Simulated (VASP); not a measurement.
# GdCu5 (P6/mmm) in VASP: a series of runs

The runs below take GdCu5 through single point, with r2SCAN.

Program: VASP 6.6.1. These are calculated values, not measurements. Logs are shortened: lines on timing, memory, paths and dates and some standing lists are left out, and cuts for length are marked.

## (1) The cell of the first run

Symmetry: P6/mmm, No. 191, hexagonal system. The conventional cell has a = 5.036 Å, b = 5.036 Å, c = 4.102 Å, α = 90.00°, β = 90.00°, γ = 120.00°. Cu (site symmetry -6m2) has 9 Cu at 2.51 to 2.91 Å and 3 Gd at 2.91 Å within 3.3 Å. Cu (site symmetry mmm) has 8 Cu at 2.51 to 2.52 Å and 4 Gd at 3.25 Å within 3.3 Å. Within 3.8 Å of Gd (site symmetry 6/mmm) lie 18 Cu at 2.91 to 3.25 Å.

## (2) Single point, r2SCAN, collinear spin, ferromagnetic start

POSCAR

```
GdCu5
1.0
    5.0359983000      0.0000000000      0.0000000000
   -2.5179991500      4.3613024600      0.0000000000
    0.0000000000      0.0000000000      4.1020000000
Cu Gd
5 1
Direct
    0.3333333300      0.6666666700      0.0000000000
    0.6666666700      0.3333333300      0.0000000000
    0.5000000000      0.0000000000      0.5000000000
    0.5000000000      0.5000000000      0.5000000000
    0.0000000000      0.5000000000      0.5000000000
    0.0000000000      0.0000000000      0.0000000000
```

INCAR.step1

```
  PREC = Accurate
  ENCUT = 520
  ISMEAR = 0
  SIGMA = 0.05
  LREAL = False
  LASPH = True
  NELM = 150
  ISPIN = 2
  MAGMOM = 0.05 0.05 0.11 0.11 0.11 7.89
  LMAXMIX = 6
  NBANDS = 50
  GGA = PE
  ALGO = Normal
  EDIFF = 1E-4
  LWAVE = True
  LCHARG = False
```

INCAR.step2

```
  PREC = Accurate
  ENCUT = 520
  EDIFF = 1E-6
  ISMEAR = 0
  SIGMA = 0.05
  LREAL = False
  LASPH = True
  NELM = 150
  ALGO = Normal
  ISIF = 2
  LWAVE = False
  LCHARG = False
  ISPIN = 2
  MAGMOM = 0.05 0.05 0.11 0.11 0.11 7.89
  LORBIT = 11
  LMAXMIX = 6
  METAGGA = R2SCAN
  LMIXTAU = True
  NBANDS = 50
  ISTART = 1
```

KPOINTS

```
Automatic mesh
0
Gamma
  4 4 5
```

Potentials or basis: VASP PAW PBE potentials, release 64 (Cu, Gd).

Launch:

```console
$ cat potpaw_PBE.64/Cu/POTCAR potpaw_PBE.64/Gd/POTCAR > POTCAR
$ cp INCAR.step1 INCAR
$ mpirun -np 1 vasp_std > vasp.out
$ cp INCAR.step2 INCAR
$ mpirun -np 1 vasp_std > vasp.out
```

OUTCAR:

```text
PREC = Accurate
   ENCUT = 520
   EDIFF = 1E-6
   ISMEAR = 0
   LREAL = False
   LASPH = True
   NELM = 150
   ISIF = 2
   ISPIN = 2
   LORBIT = 11
   METAGGA = R2SCAN
   ISTART = 1

 ion  position               nearest neighbor table
   1  0.333  0.667  0.000-   3 2.51   3 2.51   5 2.51   5 2.51   4 2.51   4 2.51   6 2.91   6 2.91
                             6 2.91
   2  0.667  0.333  0.000-   3 2.51   3 2.51   5 2.51   5 2.51   4 2.51   4 2.51   6 2.91   6 2.91
                             6 2.91
   3  0.500  0.000  0.500-   1 2.51   2 2.51   1 2.51   2 2.51   4 2.52   5 2.52   4 2.52   5 2.52

   4  0.500  0.500  0.500-   1 2.51   2 2.51   1 2.51   2 2.51   3 2.52   3 2.52   5 2.52   5 2.52

   5  0.000  0.500  0.500-   1 2.51   2 2.51   1 2.51   2 2.51   3 2.52   3 2.52   4 2.52   4 2.52

   6  0.000  0.000  0.000-   1 2.91   2 2.91   1 2.91   2 2.91   2 2.91   1 2.91

  LATTYP: Found a hexagonal cell.
 ALAT       =     5.0359983000
 C/A-ratio  =     0.8145356205

  Lattice vectors:

 A1 = (   5.0359983000,   0.0000000000,   0.0000000000)
 A2 = (  -2.5179991500,   4.3613024600,   0.0000000000)
 A3 = (   0.0000000000,   0.0000000000,   4.1020000000)

Analysis of symmetry for initial positions (statically):
=====================================================================
 Subroutine PRICEL returns:
 Original cell was already a primitive cell.

 Routine SETGRP: Setting up the symmetry group for a
 hexagonal supercell.

 Subroutine GETGRP returns: Found 24 space group operations
 (whereof 24 operations were pure point group operations)
 out of a pool of 24 trial point group operations.

The static configuration has the point symmetry D_6h.

Analysis of symmetry for dynamics (positions and initial velocities):
=====================================================================
 Subroutine PRICEL returns:
 Original cell was already a primitive cell.

 Routine SETGRP: Setting up the symmetry group for a
 hexagonal supercell.

 Subroutine GETGRP returns: Found 24 space group operations
 (whereof 24 operations were pure point group operations)
 out of a pool of 24 trial point group operations.

The dynamic configuration has the point symmetry D_6h.

Analysis of structural, dynamic, and magnetic symmetry:
=====================================================================
 Subroutine PRICEL returns:
 Original cell was already a primitive cell.

 Routine SETGRP: Setting up the symmetry group for a
 hexagonal supercell.

 Subroutine GETGRP returns: Found 24 space group operations
 (whereof 24 operations were pure point group operations)
 out of a pool of 24 trial point group operations.

The overall configuration has the point symmetry D_6h.

 Subroutine INISYM returns: Found 24 space group operations
 (whereof 24 operations are pure point group operations),
 and found     1 'primitive' translations

----------------------------------------------------------------------------------------

                                     Primitive cell

  volume of cell :      90.0943

  direct lattice vectors                    reciprocal lattice vectors
     5.035998300  0.000000000  0.000000000     0.198570361  0.114644651  0.000000000
    -2.517999150  4.361302460  0.000000000     0.000000000  0.229289303  0.000000000
     0.000000000  0.000000000  4.102000000     0.000000000  0.000000000  0.243783520

  length of vectors
     5.035998300  5.035998299  4.102000000     0.229289303  0.229289303  0.243783520

  position of ions in fractional coordinates (direct lattice)
     0.333333330  0.666666670  0.000000000
     0.666666670  0.333333330  0.000000000
     0.500000000  0.000000000  0.500000000
     0.500000000  0.500000000  0.500000000
     0.000000000  0.500000000  0.500000000
     0.000000000  0.000000000  0.000000000

  ion indices of the primitive-cell ions
   primitive index   ion index
                 1           1
                 2           2
                 3           3
                 4           4
                 5           5
                 6           6

----------------------------------------------------------------------------------------

 KPOINTS: Automatic mesh

Automatic generation of k-mesh.
 Grid dimensions read from file:
 generate k-points for:    4    4    5

 Generating k-lattice:

  Cartesian coordinates                     Fractional coordinates (reciprocal lattice)
     0.049642590  0.028661163  0.000000000     0.250000000  0.000000000  0.000000000
     0.000000000  0.057322326  0.000000000     0.000000000  0.250000000  0.000000000
     0.000000000  0.000000000  0.048756704     0.000000000  0.000000000  0.200000000

  Length of vectors
     0.057322326  0.057322326  0.048756704

  Shift w.r.t. Gamma in fractional coordinates (k-lattice)
     0.000000000  0.000000000  0.000000000

 Subroutine IBZKPT returns following result:
 ===========================================

 Found     12 irreducible k-points:

 Following reciprocal coordinates:
            Coordinates               Weight
  0.000000  0.000000  0.000000      1.000000
  0.250000 -0.000000  0.000000      6.000000
  0.500000 -0.000000  0.000000      3.000000
  0.250000  0.250000  0.000000      6.000000
  0.000000  0.000000  0.200000      2.000000
  0.250000 -0.000000  0.200000     12.000000
  0.500000 -0.000000  0.200000      6.000000
  0.250000  0.250000  0.200000     12.000000
  0.000000  0.000000  0.400000      2.000000
  0.250000 -0.000000  0.400000     12.000000
  0.500000 -0.000000  0.400000      6.000000
  0.250000  0.250000  0.400000     12.000000
   k-points           NKPTS =     12   k-points in BZ     NKDIM =     12   number of bands    NBANDS=     50
   number of dos      NEDOS =    301   number of ions     NIONS =      6
   total plane-waves  NPLWV =  51200
   dimension x,y,z NGX =    40 NGY =   40 NGZ =   32
   dimension x,y,z NGXF=    80 NGYF=   80 NGZF=   64
   ions per type =               5   1
   NGX,Y,Z   is equivalent  to a cutoff of  13.20, 13.20, 12.97 a.u.
   NGXF,Y,Z  is equivalent  to a cutoff of  26.41, 26.41, 25.94 a.u.
 SYSTEM =  unknown system
   PREC   = accura    normal or accurate (medium, high low for compatibility)
   ISTART =      1    job   : 0-new  1-cont  2-samecut
   ICHARG =      0    charge: 1-file 2-atom 10-const
   ISPIN  =      2    spin polarized calculation?
   LNONCOLLINEAR =      F non collinear calculations
   LSORBIT =      F    spin-orbit coupling
   LASPH  =      T    aspherical Exc in radial PAW
   ENCUT  =  520.0 eV  38.22 Ry    6.18 a.u.   9.36  9.36  7.63*2*pi/ulx,y,z
   NELM   =    150;   NELMIN=  2; NELMDL=  0     # of ELM steps
   EDIFF  = 0.1E-05   stopping-criterion for ELM
   LREAL  =      F    real-space projection
   EDIFFG = 0.1E-04   stopping-criterion for IOM
   NSW    =      0    number of steps for IOM
   IBRION =     -1    ionic relax: 0-MD 1-quasi-New 2-CG
   NFREE  =      0    steps in history (QN), initial steepest desc. (CG)
   ISIF   =      2    stress and relaxation
   ISYM   =      2    0-nonsym 1-usesym 2-fastsym
   POTIM  = 0.5000    time-step for ionic-motion
   TEBEG  =    0.0;   TEEND  =   0.0 temperature during run
   PSTRESS=    0.0 pullay stress
   NELECT =      73.0000    total number of electrons
   NUPDOWN=      -1.0000    fix difference up-down
   EMIN   =  10.00;   EMAX   =-10.00  energy-range for DOS
   EFERMI =   0.00;   METHOD = LEGACY
   ISMEAR =     0;   SIGMA  =   0.05  broadening in eV -4-tet -1-fermi 0-gaus
   EFERMI_NEDOS =   21; number of points for ismear=-14 and -15
   IALGO  =     38    algorithm
   IMIX   =      4    mixing-type and parameters
     AMIX     =   0.40;   BMIX     =  1.00
     AMIX_MAG =   1.60;   BMIX_MAG =  1.00
  volume/ion in A,a.u.               =      15.02       101.33
  Fermi-wavevector in a.u.,A,eV,Ry     =   1.526218  2.884134 31.692623  2.329342
  Thomas-Fermi vector in A             =   2.634282
   LORBIT       =     11    0 simple, 1 ext, 2 COOP (PROOUT), +10 PAW based schemes
   METAGGA = R2SCAN    functional components
   LHFCALC =     F    Hartree Fock is set to
   AEXX    =    0.0000 exact exchange contribution
   IVDW    =     0    specifies the selected vdW correction
   LEPSILON=     F    determine dielectric tensor
   LRPA    =     F    only Hartree local field effects (RPA)
 spin polarized calculation
 Gauss-broadening in eV      SIGMA  =   0.05
  energy-cutoff  :      520.00
  volume of cell :       90.09
 maximum number of plane-waves:      2445
 NGX is ok and might be reduce to    40
   NGX = 19   NGY = 19   NGZ = 15

 number of electron      72.9999978 magnetization       8.0998182

 Free energy of the ion-electron system (eV)
  ---------------------------------------------------
  ext. energy  EPLUGINS =         0.00000000
  ---------------------------------------------------
  free energy    TOTEN  =       -96.12431427 eV

  energy without entropy =      -96.12037800  energy(sigma->0) =      -96.12234614

 E-fermi :   6.0822     XC(G=0): -12.7949

 val. band max:        6.0759563210   @ k =   0.2500  -0.0000   0.4000
 cond. band min:       6.1215499725   @ k =   0.5000  -0.0000   0.2000
 fundamental gap:      0.0455936515
 Fermi energy:         6.0822057835

 spin component 1

 k-point     1 :       0.0000    0.0000    0.0000
  band No.  band energies     occupation
      1     -41.0921      1.00000
      2     -17.7846      1.00000
      3     -17.7845      1.00000
      4     -17.7396      1.00000
      5      -2.8051      1.00000
      6       0.3934      1.00000
[... 40 lines left out ...]
     47      11.9889      0.00000
     48      12.9193      0.00000
[... 559 lines left out ...]
     47      10.7974      0.00000
     48      13.0342      0.00000
 Fermi energy:         6.0822057835

 spin component 2

 k-point     1 :       0.0000    0.0000    0.0000
  band No.  band energies     occupation
      1     -37.2361      1.00000
      2     -15.0915      1.00000
      3     -15.0915      1.00000
      4     -15.0488      1.00000
      5      -2.5035      1.00000
      6       1.0586      1.00000
[... 40 lines left out ...]
     47      12.6893      0.00000
     48      13.8591      0.00000
[... 559 lines left out ...]
     47      12.0812      0.00000
     48      13.6829      0.00000
 [bands above 48 left out]

------------------------ aborting loop because EDIFF is reached ----------------------------------------

  FORCE on cell =-STRESS in cart. coord.  units (eV):
  Direction    XX          YY          ZZ          XY          YZ          ZX
  --------------------------------------------------------------------------------------
  -------------------------------------------------------------------------------------
  Total       -0.9429838     -0.9429838     -1.8580861      0.0000000     -0.0000000      0.0000000
  in kB      -16.7693942    -16.7693942    -33.0429625      0.0000000     -0.0000000      0.0000000
  external PRESSURE =     -22.1939170 kB  Pullay stress =       0.0000000 kB

 VOLUME and BASIS-vectors are now :
 -----------------------------------------------------------------------------
  energy-cutoff  :      520.00
  volume of cell :       90.09
      direct lattice vectors                 reciprocal lattice vectors
     5.035998300  0.000000000  0.000000000     0.198570361  0.114644651  0.000000000
    -2.517999150  4.361302460  0.000000000     0.000000000  0.229289303  0.000000000
     0.000000000  0.000000000  4.102000000     0.000000000  0.000000000  0.243783520

 POSITION                                       TOTAL-FORCE (eV/Angst)
 -----------------------------------------------------------------------------------
     -0.00000      2.90753      0.00000         0.000000      0.000000      0.000000
      2.51800      1.45377      0.00000        -0.000000      0.000000      0.000000
      2.51800      0.00000      2.05100         0.000000      0.000000      0.000000
      1.25900      2.18065      2.05100         0.000000      0.000000      0.000000
     -1.25900      2.18065      2.05100         0.000000      0.000000      0.000000
      0.00000      0.00000      0.00000         0.000000      0.000000      0.000000
 -----------------------------------------------------------------------------------
    total drift:                               -0.000000     -0.000000     -0.000000

  FREE ENERGIE OF THE ION-ELECTRON SYSTEM (eV)
  ---------------------------------------------------
  free  energy   TOTEN  =       -96.1243142746 eV

  energy  without entropy=      -96.1203779984  energy(sigma->0) =      -96.12234614

 total charge

# of ion       s       p       d       f       tot
--------------------------------------------------
    1        0.519   0.394   9.160   0.000  10.073
    2        0.519   0.394   9.160   0.000  10.073
    3        0.487   0.403   9.158   0.000  10.048
    4        0.487   0.403   9.158   0.000  10.048
    5        0.487   0.403   9.158   0.000  10.048
    6        2.049   5.641   0.514   6.960  15.165
--------------------------------------------------
tot          4.548   7.636  46.309   6.960  65.453

 magnetization (x)

# of ion       s       p       d       f       tot
--------------------------------------------------
    1        0.003   0.036   0.013   0.000   0.051
    2        0.003   0.036   0.013   0.000   0.051
    3        0.005   0.023   0.071   0.000   0.099
    4        0.005   0.023   0.071   0.000   0.099
    5        0.005   0.023   0.071   0.000   0.099
    6       -0.003  -0.116   0.191   6.873   6.945
--------------------------------------------------
tot          0.019   0.024   0.428   6.873   7.344
```

It took 5.6 min on 1 thread of AMD EPYC 9R45 (Zen 5), shared host; peak memory 0.3 GiB.

What came out:

```yaml
Free_energy: -96.1243 eV
Pressure: -2.2 GPa
Net_moment: 8.10 μB per cell
Site_moments: Cu +0.05, +0.10 (each value once); Gd +6.95 μB
Valence_electrons_inside_the_program's_atomic_spheres: Cu 10.07, 10.05 (each value once); Gd 15.16
```

Caveat: the k points lie up to 0.36 Å⁻¹ apart; the PAW data sets were made with another functional, which shifts forces and pressure a little; spin-orbit coupling is left out, which moves the levels of the heavy elements; semilocal functionals describe open f shells poorly, which spoils levels, moments and volumes.

[end of part 1 of 2]
